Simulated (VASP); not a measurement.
# YSi2Ru2 with LDA: from relaxation to properties, part 2 of 2

What structure and properties does LDA give YSi2Ru2, and how near are they to the measured ones? The start is a cell from a database of measured crystal structures.

VASP 6.6.1, plane waves and PAW; the level of theory is named at each step.

Still holding for the runs below: This run has no spin polarisation. Its electron count is odd, so without a moment it is a metal by construction.

So far. Step 5 (Band structure (LDA)): There is no gap at this level. Step 6 (Density of states (LDA)): The finer mesh and the other smearing move the Fermi level by -0.01 eV from the 6×6×6 run, a small shift, which tests the Fermi level alone. Of the states within 0.3 eV of the Fermi level, the largest shares in the PAW spheres are Ru d 44 % and Y d 14 %. The rest lies in smaller channels or between the spheres. The relaxed cell has a = 4.109, c = 9.426 Å (conventional setting).

The database entry behind the starting cell has ideal inner coordinates that were not refined, so it need not match the best structure at ambient conditions.

**7. Band structure (LDA + SOC)**

This step: LDA, spin-orbit coupling; plane waves and PAW (Y_sv, Si, Ru_pv) (VASP 6.6.1).

The mesh alone shows little of the dispersion and can miss band extrema, so KPOINTS_OPT adds a path through the symmetry points after the self-consistent cycle. Spin-orbit coupling needs spinors and the noncollinear program, where each band holds one electron.

INCAR reads:

```
SYSTEM = YSi2Ru2
PREC = Accurate
ENCUT = 400
EDIFF = 1E-06
NELM = 100
ISMEAR = 1
SIGMA = 0.2
LREAL = .FALSE.
ALGO = Normal
GGA = CA
LNONCOLLINEAR = .TRUE.
MAGMOM = 0 0 0 0 0 0 0 0 0 0 0 0 0 0 0
NBANDS = 58
GGA_COMPAT = .FALSE.
LASPH = .TRUE.
LSORBIT = .TRUE.
LMAXMIX = 4
LORBIT = 11
LWAVE = .FALSE.
LCHARG = .FALSE.
KPAR = 4
```

POSCAR reads:

```
YSi2Ru2
1.0
   -4.1088480977      0.0000000000      0.0000000000
    0.0000000000      4.1088480977      0.0000000000
    2.0544240489     -2.0544240489     -4.7128482149
Y Si Ru
1 2 2
Direct
    0.0000000000      0.0000000000      0.0000000000
    0.6308304285      0.6308304285      0.2616608569
    0.3691695715      0.3691695715      0.7383391431
    0.7500000000      0.2500000000      0.5000000000
    0.2500000000      0.7500000000      0.5000000000
```

KPOINTS reads:

```
Automatic mesh
0
Gamma
5 5 5
0 0 0
```

KPOINTS_OPT reads:

```
Line mode
16
Line-mode
Reciprocal
  0.00000000   0.00000000   0.00000000 GAMMA
 -0.50000000   0.50000000   0.00000000 X

 -0.50000000   0.50000000   0.00000000 X
 -0.40498695   0.59501305  -0.09501305 Y

 -0.40498695   0.59501305  -0.09501305 Y
  0.00000000   0.59501305  -0.29750653 S

  0.00000000   0.59501305  -0.29750653 S
  0.00000000   0.00000000   0.00000000 GAMMA

  0.00000000   0.00000000   0.00000000 GAMMA
  0.00000000   0.00000000   0.50000000 Z

  0.00000000   0.00000000   0.50000000 Z
  0.00000000   0.40498695   0.29750653 S1

  0.00000000   0.40498695   0.29750653 S1
  0.00000000   0.50000000   0.00000000 N

  0.00000000   0.50000000   0.00000000 N
 -0.50000000   0.50000000   0.25000000 P

 -0.50000000   0.50000000   0.25000000 P
 -0.40498695   0.40498695   0.50000000 Y1

 -0.40498695   0.40498695   0.50000000 Y1
  0.00000000   0.00000000   0.50000000 Z

 -0.50000000   0.50000000   0.00000000 X
 -0.50000000   0.50000000   0.25000000 P
```

PAW data sets: Y_sv, Si and Ru_pv (LDA family, release 64).

Run with:

```bash
mpirun -np 4 vasp_ncl
```

Elapsed: 3.7 min, on 4 MPI ranks of Intel Xeon Platinum 8259CL at 2.50GHz (Skylake/Cascade Lake), shared host; peak memory 1.5 GiB.

This step gave:

```yaml
bands: 58
irreducible_k_points: 18
free_energy_toten: -45.28 eV
energy_at_zero_smearing: -45.28 eV
fermi_energy: 8.741 eV
pressure: 0.04378 GPa
```

On-site spin-orbit energy by atom:

| atom | on-site spin-orbit energy (eV) |
| --- | --- |
| Y1 | -0.104 |
| Si2 | -0.001 |
| Si3 | -0.001 |
| Ru4 | -0.268 |
| Ru5 | -0.268 |

Electronic bands along the path, in eV, zero at the Fermi level; # counts the bands kept:

| point | #21 | #22 | #25 | #26 | #27 | #28 | #29 | #30 |
| --- | --- | --- | --- | --- | --- | --- | --- | --- |
| Γ | -0.46 | -0.46 | -0.27 | -0.27 | -0.15 | -0.15 | 0.11 | 0.11 |
| 0.53 of the way | -1.08 | -1.08 | -0.69 | -0.69 | -0.38 | -0.38 | -0.08 | -0.08 |
| X | -2.00 | -2.00 | -0.65 | -0.65 | -0.51 | -0.51 | -0.43 | -0.43 |
| 0.53 of the way | -1.99 | -1.99 | -0.65 | -0.65 | -0.61 | -0.61 | 0.07 | 0.07 |
| Y | -2.02 | -2.02 | -0.65 | -0.65 | -0.31 | -0.31 | 0.57 | 0.57 |
| 0.47 of the way | -1.86 | -1.86 | -0.82 | -0.82 | 0.37 | 0.37 | 1.57 | 1.57 |
| S | -1.61 | -1.61 | -1.39 | -1.39 | 1.18 | 1.18 | 1.36 | 1.36 |
| 0.53 of the way | -1.03 | -1.03 | -0.85 | -0.85 | 0.08 | 0.08 | 0.39 | 0.39 |
| Γ | -0.46 | -0.46 | -0.27 | -0.27 | -0.15 | -0.15 | 0.11 | 0.11 |
| 0.47 of the way | -0.08 | -0.08 | 0.08 | 0.08 | 0.28 | 0.28 | 1.47 | 1.47 |
| Z | -0.01 | -0.01 | 0.56 | 0.56 | 1.37 | 1.37 | 1.58 | 1.58 |
| 0.53 of the way | -0.84 | -0.84 | -0.26 | -0.26 | 1.49 | 1.49 | 2.12 | 2.12 |
| S1 | -1.61 | -1.61 | -1.39 | -1.39 | 1.18 | 1.18 | 1.36 | 1.36 |
| 0.53 of the way | -1.75 | -1.75 | -1.18 | -1.18 | 0.48 | 0.48 | 1.04 | 1.04 |
| N | -1.87 | -1.87 | -0.75 | -0.75 | -0.21 | -0.21 | 0.94 | 0.94 |
| 0.47 of the way | -1.65 | -1.65 | -1.03 | -1.03 | -0.19 | -0.19 | 0.81 | 0.81 |
| P | -1.96 | -1.96 | -0.64 | -0.64 | -0.60 | -0.60 | -0.52 | -0.52 |
| 0.53 of the way | -1.90 | -1.90 | -0.64 | -0.64 | -0.62 | -0.62 | -0.01 | -0.01 |
| Y1 | -2.02 | -2.02 | -0.65 | -0.65 | -0.31 | -0.31 | 0.57 | 0.57 |
| 0.53 of the way | -1.19 | -1.19 | -0.54 | -0.54 | 1.90 | 1.90 | 2.04 | 2.04 |
| Z | -0.01 | -0.01 | 0.56 | 0.56 | 1.37 | 1.37 | 1.58 | 1.58 |
| jump to X | -2.00 | -2.00 | -0.65 | -0.65 | -0.51 | -0.51 | -0.43 | -0.43 |
| 0.53 of the way | -1.98 | -1.98 | -0.63 | -0.63 | -0.54 | -0.54 | -0.49 | -0.49 |
| P | -1.96 | -1.96 | -0.64 | -0.64 | -0.60 | -0.60 | -0.52 | -0.52 |

Of the projections kept (Y, Si, Ru), the largest for each band there; the rest of the weight can lie on other orbitals:

| point | #21 | #22 | #25 | #26 | #27 | #28 | #29 | #30 |
| --- | --- | --- | --- | --- | --- | --- | --- | --- |
| Γ | Ru 0.69 | Ru 0.69 | Ru 0.58 | Ru 0.58 | Ru 0.52 | Ru 0.52 | Ru 0.79 | Ru 0.79 |
| X | Ru 0.89 | Ru 0.89 | Ru 0.96 | Ru 0.96 | Ru 0.99 | Ru 0.99 | Y 0.55 | Y 0.55 |
| Y | Ru 0.89 | Ru 0.89 | Ru 0.97 | Ru 0.97 | Ru 0.65 | Ru 0.65 | Ru 0.63 | Ru 0.63 |
| S | Ru 0.88 | Ru 0.88 | Ru 0.92 | Ru 0.92 | Ru 0.57 | Ru 0.57 | Ru 0.55 | Ru 0.55 |
| Γ | Ru 0.69 | Ru 0.69 | Ru 0.58 | Ru 0.58 | Ru 0.52 | Ru 0.52 | Ru 0.79 | Ru 0.79 |
| Z | Ru 0.99 | Ru 0.99 | Ru 0.80 | Ru 0.80 | Y 0.60 | Y 0.60 | Ru 1.00 | Ru 1.00 |

There is no gap at this level.

Of the bands kept, 8 cross the Fermi level on this path (spinor bands, one electron each).

**8. Vibrations at Γ (LDA)**

This step: LDA; plane waves and PAW (Y_sv, Si, Ru_pv) (VASP 6.6.1).

Zone-centre modes test whether the atoms sit at a minimum within this cell. IBRION = 8 takes the force constants from linear response, which needs tightly converged orbitals.

INCAR reads:

```
SYSTEM = YSi2Ru2
PREC = Accurate
ENCUT = 400
EDIFF = 1E-08
NELM = 100
ISMEAR = 1
SIGMA = 0.2
LREAL = .FALSE.
ALGO = Normal
GGA = CA
NBANDS = 29
LASPH = .TRUE.
LORBIT = 11
LWAVE = .FALSE.
LCHARG = .FALSE.
KPAR = 4
IBRION = 8
ISIF = 2
```

POSCAR is that of step 7.

KPOINTS reads:

```
Automatic mesh
0
Gamma
8 8 8
0 0 0
```

Run with:

```bash
mpirun -np 4 vasp_std
```

Run time: 11 min. Hardware: 4 MPI ranks; peak memory 3 GiB.

Energies printed during the response cycles are not total energies of the cell.

This step gave:

```
bands                     : 29
irreducible k-points      : 59
pressure of the cell      : 0.1093 GPa
largest force of the cell : 0.02741 eV/Å
Fermi energy              : 8.782 eV
```

Modes at Γ, with each element's share of the kinetic energy:

| mode | frequency (cm⁻¹) | symmetry | Y % | Si % | Ru % |
| --- | --- | --- | --- | --- | --- |
| 1 | -0.3 | acoustic | 26 | 16 | 58 |
| 2 | -0.3 | acoustic | 26 | 16 | 58 |
| 3 | -0.2 | acoustic | 25 | 16 | 58 |
| 4 | 145.6 | Eu | 74 | 2 | 24 |
| 5 | 145.6 | Eu | 74 | 2 | 24 |
| 6 | 149.0 | A2u | 74 | 4 | 21 |
| 7 | 187.1 | Bg | 0 | 0 | 100 |
| 8 | 200.2 | Eg | 0 | 22 | 78 |
| 9 | 200.2 | Eg | 0 | 22 | 78 |
| 10 | 352.6 | A2u | 0 | 80 | 20 |
| 11 | 399.5 | Eu | 1 | 81 | 18 |
| 12 | 399.5 | Eu | 1 | 81 | 18 |
| 13 | 410.9 | Eg | 0 | 78 | 22 |
| 14 | 410.9 | Eg | 0 | 78 | 22 |
| 15 | 414.8 | A1g | 0 | 100 | 0 |

Displacements in mode 4 (145.6 cm⁻¹), the largest set to 1:
```
Y1  -1.00  0.79  0.00
Si2  0.23 -0.18  0.00
Si3  0.23 -0.18  0.00
Ru4  0.38 -0.30  0.00
Ru5  0.38 -0.30  0.00
```

Displacements in mode 13 (410.9 cm⁻¹), the largest set to 1:
```
Y1   0.00  0.00  0.00
Si2  1.00 -0.74  0.00
Si3 -1.00  0.74  0.00
Ru4  0.28  0.21  0.00
Ru5 -0.28 -0.21  0.00
```

The three acoustic modes lie within 0.3 cm⁻¹ of zero, and all others are real. By the characters of their eigenvectors the optical modes sort into (cm⁻¹) Raman active: Bg 187, Eg 200, Eg 411, A1g 415; infrared active: Eu 146, A2u 149, A2u 353, Eu 400. B labels carry no number here, since it depends on the setting of the axes. With a centre of inversion no mode is active in both.

**9. A single point (LDA), changed input**

A single point gives energy, forces and stress at these settings. Some settings are moved from the usual, to see what they do.

INCAR reads:

```
SYSTEM = YSi2Ru2
PREC = Accurate
ENCUT = 400
EDIFF = 1E-06
NELM = 100
ISMEAR = 1
SIGMA = 0.1
LREAL = On
ALGO = Normal
GGA = CA
NBANDS = 29
LASPH = .TRUE.
LORBIT = 11
LWAVE = .FALSE.
LCHARG = .FALSE.
KPAR = 4
ISIF = 2
```

POSCAR is that of step 8.

KPOINTS reads:

```
Automatic mesh
0
Gamma
6 6 6
0 0 0
```

Run with:

```bash
mpirun -np 4 vasp_std
```

Run time: 22 s. Hardware: 4 MPI ranks; peak memory 0.67 GiB; 76 s of CPU time.

The run converged; its settings lie outside those of the reference runs, so its numbers are set aside.

Against the sound run on this cell (band structure (LDA)) the energy at zero smearing moves by +308.4 meV an atom and the pressure by +7.31 GPa.

Settings moved from the usual: LREAL = On and SIGMA = 0.1.

**10. What came out**

```json
{
  "relaxed volume": "15.91 Å³/atom",
  "relaxed conventional cell a, b, c": "4.109, 4.109, 9.426 Å",
  "space group after relaxing, within 0.02 Å": "I4/mmm (No. 139)",
  "band gap": "none, a metal",
  "DOS at the Fermi level": "2.44 states/eV/cell",
  "band gap (LDA + SOC)": "none, a metal",
  "highest zone-centre mode": "415 cm⁻¹"
}
```

In words: With LDA, YSi2Ru2 relaxes to 15.91 Å³/atom in space group I4/mmm (held by the symmetry of the run) and comes out as a metal. Against the listed cell the volume lies -3.4 % (a -1.1 %, c -1.2 %). Band structure (LDA): Of the bands kept, 4 cross the Fermi level on this path. Band structure (LDA + SOC): Of the bands kept, 8 cross the Fermi level on this path (spinor bands, one electron each). Vibrations at Γ (LDA): The highest mode in this list at Γ, 414.8 cm⁻¹, is mostly motion of Si (100 % of the kinetic energy). The k-sampling is coarse for a metal, so the Fermi level, pressures and the shape of the cell carry errors. With an odd electron count and no spin the cell is a metal by construction. Modes at Γ alone can't show that the crystal is stable at other wave vectors. No search among competing phases was made, and a listed structure need not be the one stable at ambient conditions. All values are for a static lattice at zero temperature.

Comparison with the measured values:

| quantity | measured | LDA |
| --- | --- | --- |
| lattice constant a (Å) | 4.158 | 4.109 (-1.2 %) |
| lattice constant c (Å) | 9.546 | 9.426 (-1.3 %) |

Measured values from arxiv:2304.07871 (2023).

Verdict: The lattice constant a is off by -1.2 %: fair agreement. The lattice constant c is off by -1.3 %: fair agreement. The grades are ours: good and fair within 0.7 and 1.5 % for the lattice constant a and 0.8 and 2 % for the lattice constant c. Zero-point motion and thermal expansion are not in the computed lattice constants.

[Lines on the potential files, build, host, timing and source positions are cut from VASP's logs without a mark.]

[Logs are printed without paths, hosts, clocks, repeated set-up lines and the standing remarks that a program may print on its own settings, such as how far it seeks lower states.]

[Hosts, paths, dates, database ids (printed as entryN), source tags and the programs' standing remarks are cut or masked in the printed files.]

[A measured line is paired with the nearest computed mode of its activity, which favours agreement.]

[In band tables of VASP the shares of atoms and orbitals are scaled to a sum of 1 inside the atoms' spheres.]
